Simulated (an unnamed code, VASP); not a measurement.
# In2Se3 (P6_1): VASP beside the unnamed code

One calculation is typed for both programs; each brings its own data sets. How far apart do they land? Of the first pair: The structure shown is the start of the unnamed-code relaxation below; VASP solves that cell, so the two are compared at the walk's first step.

Method: plane waves, with VASP 6.6.1 beside it; PBEsol, in the unnamed code.

**1. The starting structure**

The structure is hexagonal, space group P6_1 (No. 169). The conventional cell has a = 7.274 Å, b = 7.274 Å, c = 19.543 Å, α = 90.00°, β = 90.00°, γ = 120.00°. In has 4 Se at 2.57 to 2.64 Å nearest. In has 5 Se at 2.61 to 2.92 Å nearest. Nearest to Se lie 3 In at 2.61 to 2.66 Å. Nearest to Se lie 3 In at 2.57 to 2.92 Å. Se has 3 In at 2.59 to 2.86 Å nearest. Farther neighbours and most contacts between anions are not listed.

**2. The unnamed code: relaxation, PBEsol**

The unnamed code runs on its default PAW (the set named soft_2) files.

The two programs are compared at the cell with which this relaxation starts, whose forces are those of its first step.

input.yaml

```yaml
crystal:
  lattice:
    - [7.2735709, 0.0, 0.0]
    - [-3.6367854, 6.2990972, 0.0]
    - [0.0, 0.0, 19.54254]
  atoms:
    - { symbol: In, position: [0.32952769, 0.98666716, 0.0004105] }
    - { symbol: In, position: [0.01333284, 0.34286053, 0.33374383] }
    - { symbol: In, position: [0.00819173, 0.69670816, 0.47191797] }
    - { symbol: In, position: [0.99180827, 0.30329184, 0.97191797] }
    - { symbol: In, position: [0.98666716, 0.65713947, 0.83374383] }
    - { symbol: In, position: [0.34286053, 0.32952769, 0.16707717] }
    - { symbol: In, position: [0.65713947, 0.67047231, 0.66707717] }
    - { symbol: In, position: [0.67047231, 0.01333284, 0.5004105] }
    - { symbol: In, position: [0.31148357, 0.00819173, 0.63858464] }
    - { symbol: In, position: [0.30329184, 0.31148357, 0.8052513] }
    - { symbol: In, position: [0.68851643, 0.99180827, 0.13858464] }
    - { symbol: In, position: [0.69670816, 0.68851643, 0.3052513] }
    - { symbol: Se, position: [0.69011594, 0.03429116, 0.63546099] }
    - { symbol: Se, position: [0.63774222, 0.66767618, 0.45349885] }
    - { symbol: Se, position: [0.93305144, 0.27813096, 0.82662768] }
    - { symbol: Se, position: [0.97006604, 0.63774222, 0.62016552] }
    - { symbol: Se, position: [0.34417522, 0.30988406, 0.30212766] }
    - { symbol: Se, position: [0.06694856, 0.72186904, 0.32662768] }
    - { symbol: Se, position: [0.96570884, 0.65582478, 0.96879432] }
    - { symbol: Se, position: [0.66767618, 0.02993396, 0.28683218] }
    - { symbol: Se, position: [0.30988406, 0.96570884, 0.13546099] }
    - { symbol: Se, position: [0.27813096, 0.34507952, 0.65996101] }
    - { symbol: Se, position: [0.65492048, 0.93305144, 0.99329435] }
    - { symbol: Se, position: [0.34507952, 0.06694856, 0.49329435] }
    - { symbol: Se, position: [0.65582478, 0.69011594, 0.80212766] }
    - { symbol: Se, position: [0.33232382, 0.97006604, 0.78683218] }
    - { symbol: Se, position: [0.72186904, 0.65492048, 0.15996101] }
    - { symbol: Se, position: [0.36225778, 0.33232382, 0.95349885] }
    - { symbol: Se, position: [0.02993396, 0.36225778, 0.12016552] }
    - { symbol: Se, position: [0.03429116, 0.34417522, 0.46879432] }
basis:
  ecutwfc: 420
  xc_grid: 2
hamiltonian:
  xc: pbesol
kpoints:
  mp_grid: { grid: [4, 4, 2] }
scf:
  occupations: { method: fermi_dirac, width: 0.01 }
  max_iter: 150
output:
  forces: true
  stress: true
relax:
  f_tol: 0.01
  max_steps: 60
  cell: {}
checkpoint:
  write: "../pbesol.run"
  compress: false
  write_wavefunctions: false
  write_every: 100000
```

On the command line:

```bash
> dft run input.yaml --threads 4 --pin off --max-ram 5652MiB --backend cpu --events-out ev --progress --plain --runs-dir out
```

Numbers of over 12 decimals in the logs are rounded to 6 here.

The program printed:

```text
Engine: dft, aarch64-unknown-linux-gnu
Pseudopotentials: kind: paw
Pseudopotential: In, paw, valence charge 13, recommended cutoff 420 eV (normal), In.paw
Pseudopotential: Se, paw, valence charge 16, recommended cutoff 420 eV (normal), Se.paw
Functional definition: PBEsol
  exchange = pbesol_x
  correlation = pbesol_c
Crystal: 30 atoms, lattice volume = 895.379 Å³
Basis set: ecut = 420 eV, 17441 PW (Γ), exchange–correlation on 100×100×270 points (8 copies of the dense FFT grid, shifted against one another)
Bands: 267, of which v1, the nominal top of the filled ones, is band 222 counted from 1 (221 counted from 0)
Symmetry: 6 space group operations
Space group: P61 (ITA 169), of the structure as read, at distance tolerance 9.6e-5 Å
k-points: 8 of 32
Non-local potential: In, projectors of the file, l = 0: 2, l = 1: 2, l = 2: 2, l = 3: 2
Non-local potential: Se, projectors of the file, l = 0: 2, l = 1: 2, l = 2: 3, l = 3: 1
PAW form: soft (Blöchl's): semilocal exchange-correlation on the pseudo side does not see the compensation charge
PAW frozen core: In, regenerated for the run's functional, and the local potential with it (the file was generated under x = pbe(κ = 0.804, μ = 0.219515), c = pbe(β = 0.066725))
PAW frozen core: Se, regenerated for the run's functional, and the local potential with it (the file was generated under x = pbe(κ = 0.804, μ = 0.219515), c = pbe(β = 0.066725))
PAW one-centre angular grid: In, 590 points (default); XC on 64 Gauss nodes
PAW one-centre angular grid: Se, 590 points (default); XC on 64 Gauss nodes
Initial density: superposition of atomic densities (neutral atoms: chi_scale 0, normalization atom), corrected by the library's trained network
Initial wavefunctions: pseudopotential atomic-orbital guess
Functional: x = pbesol(κ = 0.804, μ = 0.123457), c = pbesol(β = 0.046)
SCF iter   1: F=—  HF=-163955.347514 eV  |F-HF|=—  |Δ(HF+E_count)|=         —  Δρ=3.21e-3  dr2=9.93e-2  ethr=1.77e-3  ⟨swp⟩=6.0  Hψ=8251  notcnv=0  defer=3
preconditioner: auto → Resta (q_TF=auto, 2.427 Å⁻¹)  ε∞=3.2  [insulator: Δε(μ)=0.997 eV  Ē_g=13.464 eV  σ=0.010 eV  W_gap=1.00  n_scr=212 (ndim 8)  ℏωp=20.2 eV  f_vac=0.138  D(μ)=0.00/eV (n_scr^D=0)  ε∞_Penn≈3.2]
SCF iter   2: F=—  HF=-163955.315715 eV  |F-HF|=—  |Δ(HF+E_count)|=   3.18e-2  Δρ=1.28e-3  dr2=1.48e-2  ethr=2.24e-5  ⟨swp⟩=3.0  Hψ=4289  notcnv=0  defer=312
SCF iter   3: F=—  HF=-163955.314170 eV  |F-HF|=—  |Δ(HF+E_count)|=   1.54e-3  Δρ=3.64e-4  dr2=1.33e-3  ethr=3.33e-6  ⟨swp⟩=2.0  Hψ=2928  notcnv=0  defer=312
SCF iter   4: F=—  HF=-163955.314661 eV  |F-HF|=—  |Δ(HF+E_count)|=   4.90e-4  Δρ=1.08e-4  dr2=1.46e-4  ethr=2.98e-7  ⟨swp⟩=2.0  Hψ=2400  notcnv=0  defer=312
SCF iter   5: F=—  HF=-163955.314776 eV  |F-HF|=—  |Δ(HF+E_count)|=   1.15e-4  Δρ=3.91e-5  dr2=2.29e-5  ethr=3.30e-8  ⟨swp⟩=2.0  Hψ=3600  notcnv=0  defer=312
SCF iter   6: F=—  HF=-163955.314746 eV  |F-HF|=—  |Δ(HF+E_count)|=   2.97e-5  Δρ=1.62e-5  dr2=3.26e-6  ethr=5.15e-9  ⟨swp⟩=2.0  Hψ=3600  notcnv=0  defer=312
SCF iter   7: F=—  HF=-163955.314752 eV  |F-HF|=—  |Δ(HF+E_count)|=   5.20e-6  Δρ=5.47e-6  dr2=3.80e-7  ethr=7.34e-10  ⟨swp⟩=2.0  Hψ=3264  notcnv=0  defer=312
SCF iter   8: F=-163955.314752 eV  HF=-163955.314752 eV  |F-HF|=5.34e-8  |Δ(HF+E_count)|=   4.90e-7  Δρ=1.42e-6  dr2=2.55e-8  ethr=2.25e-11  ⟨swp⟩=4.0  Hψ=7098  notcnv=0
SCF 1 converged in 8 iterations: F = -163955.314752 eV  dr2 = 2.55e-8
  greatest PAW one-centre occupation: 1.000 electrons in one spin orbital (limit 2), on the Se atom at site 29 (counted from 0), in its partial waves of l = 2
relax step   1: F+E_penalty+E_count = -163955.31475214 eV  Δ(F+E_penalty+E_count) = +0.000e0 eV  max|allowed force component| = 6.635e-2 eV/Å  Δτ_max = 0.0000 Å  P = -0.773 GPa  Ω = 895.379 Å³  (8 SCF iters, dr2 threshold 1.00e-7 eV, accepted)
[...]
relax step   5: F+E_penalty+E_count = -163955.44231645 eV  Δ(F+E_penalty+E_count) = -6.142e-4 eV  max|allowed force component| = 7.759e-3 eV/Å  Δτ_max = 0.0131 Å  P = +0.004 GPa  Ω = 859.190 Å³  energy of the carried Pulay correction = +6.149e-3 eV  (7 SCF iters, dr2 threshold 1.65e-8 eV, accepted)
[...]
relax step   6: F+E_penalty+E_count = -163955.43613310 eV  Δ(F+E_penalty+E_count) = +6.183e-3 eV  max|allowed force component| = 7.769e-3 eV/Å  Δτ_max = 0.0000 Å  P = +0.004 GPa  Ω = 859.190 Å³  stress off target by 1.10e-2 GPa  SCF on the basis re-selected at this cell (its energy is not comparable with the rows above)  (5 SCF iters)
basis re-selected at this cell: Δ(F+E_penalty+E_count) = +6.183e-3 eV, ΔP = -0.001 GPa vs the last step (what re-selecting the basis moved, of the pressure what is left beyond the Pulay correction that the steps carried, after the strain that the cell walked since its last selection, with what the two solves' SCF thresholds leave and, on support functions, any second-order correction that the steps lacked; it is no measure of the basis error at this ecutwfc). The dense FFT grid was sized anew with the basis: this SCF ran on 48×48×135 points, the steps before it on 50×50×135, so part of this shift can come from that change (see relax.cell in the input reference). [rest of the remark cut]
SCF converged after 5 iterations
Free energy (F): -163955.436133 eV
Harris-Foulkes:  -163955.436133 eV  (|F-HF|=8.73e-11)
Internal energy: -163955.436133 eV  (E = F + TS)
E sigma→0 (E₀):  -163955.436133 eV
Fermi energy:    6.918397 eV
--- Per-component energies (eV) ---
  E_band       = -7932.722822
  E_kinetic    = 5052.605651
  E_local      = -63122.110122  (includes V_loc(G=0)·N_el)
  E_nonlocal   = -6237.140271
  E_hartree    = 29532.061415
  E_xc         = -4411.792669
  E_vxc        = -2952.010922  (∫ρ·V_xc dr)
  E_paw        = -82646.205613  (= ΣΔE_a)
  E_vpaw       = 261.818462  (= ΣTr[D̂ρ^β])
  E_aug_tail   = -0.010478  (compensation charges beyond the density's cutoff)
  E_ewald      = -42143.826984
  E_core_change = 20.982938  (= ΣΔE_core)
  E_smearing   = -0.000000  (= −TS)
  E_closure    = -0.000000  (closes the sum)
  Σ components = -163955.436133   (vs F -163955.436133, Δ=0.00e0)
--- Forces (eV/Å), atoms counted from 1 ---
  atom   1  In    -0.00600584     0.00513600     0.00743483
  atom   2  In    -0.00144499    -0.00776921     0.00743483
  atom   3  In     0.00138723     0.00063716    -0.00088623
  atom   4  In    -0.00138723    -0.00063716    -0.00088623
  atom   5  In     0.00144499     0.00776921     0.00743483
  atom   6  In    -0.00745083    -0.00263321     0.00743483
  atom   7  In     0.00745083     0.00263321     0.00743483
  atom   8  In     0.00600584    -0.00513600     0.00743483
  atom   9  In     0.00014182     0.00151995    -0.00088623
  atom  10  In    -0.00124541     0.00088279    -0.00088623
  atom  11  In    -0.00014182    -0.00151995    -0.00088623
  atom  12  In     0.00124541    -0.00088279    -0.00088623
  atom  13  Se    -0.00116409     0.00185909    -0.00635857
  atom  14  Se    -0.00636465     0.00110709     0.00083392
  atom  15  Se     0.00001646    -0.00343944    -0.00102337
  atom  16  Se    -0.00414110    -0.00495840     0.00083392
  atom  17  Se     0.00219207     0.00007859    -0.00635857
  atom  18  Se    -0.00001646     0.00343944    -0.00102337
  atom  19  Se    -0.00102797    -0.00193768    -0.00635857
  atom  20  Se    -0.00222355     0.00606549     0.00083392
  atom  21  Se     0.00116409    -0.00185909    -0.00635857
  atom  22  Se    -0.00297041    -0.00173397    -0.00102337
  atom  23  Se     0.00298687    -0.00170547    -0.00102337
  atom  24  Se    -0.00298687     0.00170547    -0.00102337
  atom  25  Se    -0.00219207    -0.00007859    -0.00635857
  atom  26  Se     0.00222355    -0.00606549     0.00083392
  atom  27  Se     0.00297041     0.00173397    -0.00102337
  atom  28  Se     0.00636465    -0.00110709     0.00083392
  atom  29  Se     0.00414110     0.00495840     0.00083392
  atom  30  Se     0.00102797     0.00193768    -0.00635857
  max |Σ_I F_I| component: 3.52e-6 eV/Å
--- Stress (GPa, compression-positive) ---
        0.010997       0.000000       0.000000
       -0.000000       0.010997       0.000000
        0.000000       0.000000      -0.011030
  P = ⅓ Tr σ = 0.0037 GPa (0.037 kbar)
--- Relaxed structure (5 steps of the walk, 4 accepted, 1 SCFs on fresh bases) ---
  F+E_penalty+E_count = -163955.43613310 eV   max|allowed force component| = 7.769e-3 eV/Å   (the final SCF, on the basis selected at the relaxed cell)
  cell:  # Å, volume = 859.1898 Å³
    - [7.151016, -2.838111497935078e-8, 0]
    - [-3.575508, 6.192962, 0]
    - [0, 0, 19.400950]
  atoms:
    - { symbol: In, position: [0.330761, 0.982906, -0.000255514] }
    - { symbol: In, position: [0.017094, 0.347855, 0.333078] }
    - { symbol: In, position: [0.00674662, 0.698988, 0.472297] }
    - { symbol: In, position: [0.993253, 0.301012, 0.972297] }
    - { symbol: In, position: [0.982906, 0.652145, 0.833078] }
    - { symbol: In, position: [0.347855, 0.330761, 0.166411] }
    - { symbol: In, position: [0.652145, 0.669239, 0.666411] }
    - { symbol: In, position: [0.669239, 0.017094, 0.499744] }
    - { symbol: In, position: [0.307758, 0.00674662, 0.638964] }
    - { symbol: In, position: [0.301012, 0.307758, 0.805630] }
    - { symbol: In, position: [0.692242, 0.993253, 0.138964] }
    - { symbol: In, position: [0.698988, 0.692242, 0.305630] }
    - { symbol: Se, position: [0.696001, 0.043407, 0.635536] }
    - { symbol: Se, position: [0.627967, 0.662070, 0.452906] }
    - { symbol: Se, position: [0.921363, 0.264350, 0.827433] }
    - { symbol: Se, position: [0.965897, 0.627967, 0.619572] }
    - { symbol: Se, position: [0.347407, 0.303999, 0.302203] }
    - { symbol: Se, position: [0.078637, 0.735650, 0.327433] }
    - { symbol: Se, position: [0.956593, 0.652593, 0.968870] }
    - { symbol: Se, position: [0.662070, 0.034103, 0.286239] }
    - { symbol: Se, position: [0.303999, 0.956593, 0.135536] }
    - { symbol: Se, position: [0.264350, 0.342987, 0.660766] }
    - { symbol: Se, position: [0.657013, 0.921363, 0.994099] }
    - { symbol: Se, position: [0.342987, 0.078637, 0.494099] }
    - { symbol: Se, position: [0.652593, 0.696001, 0.802203] }
    - { symbol: Se, position: [0.337930, 0.965897, 0.786239] }
    - { symbol: Se, position: [0.735650, 0.657013, 0.160766] }
    - { symbol: Se, position: [0.372033, 0.337930, 0.952906] }
    - { symbol: Se, position: [0.034103, 0.372033, 0.119572] }
    - { symbol: Se, position: [0.043407, 0.347407, 0.468870] }
```

The job ended after 8 min (4 threads of Arm Neoverse V1, shared host).

[end of part 1 of 3]

[Lines on the potential files, build, host, timing and source positions are cut from VASP's logs without a mark.]

[Logs are printed without paths, hosts, clocks, repeated set-up lines and the standing remarks that a program may print on its own settings, such as how far it seeks lower states.]

[Hosts, paths, dates, database ids (printed as entryN), source tags and the programs' standing remarks are cut or masked in the printed files.]

[VASP runs that did not converge can be left out without a line of their own.]
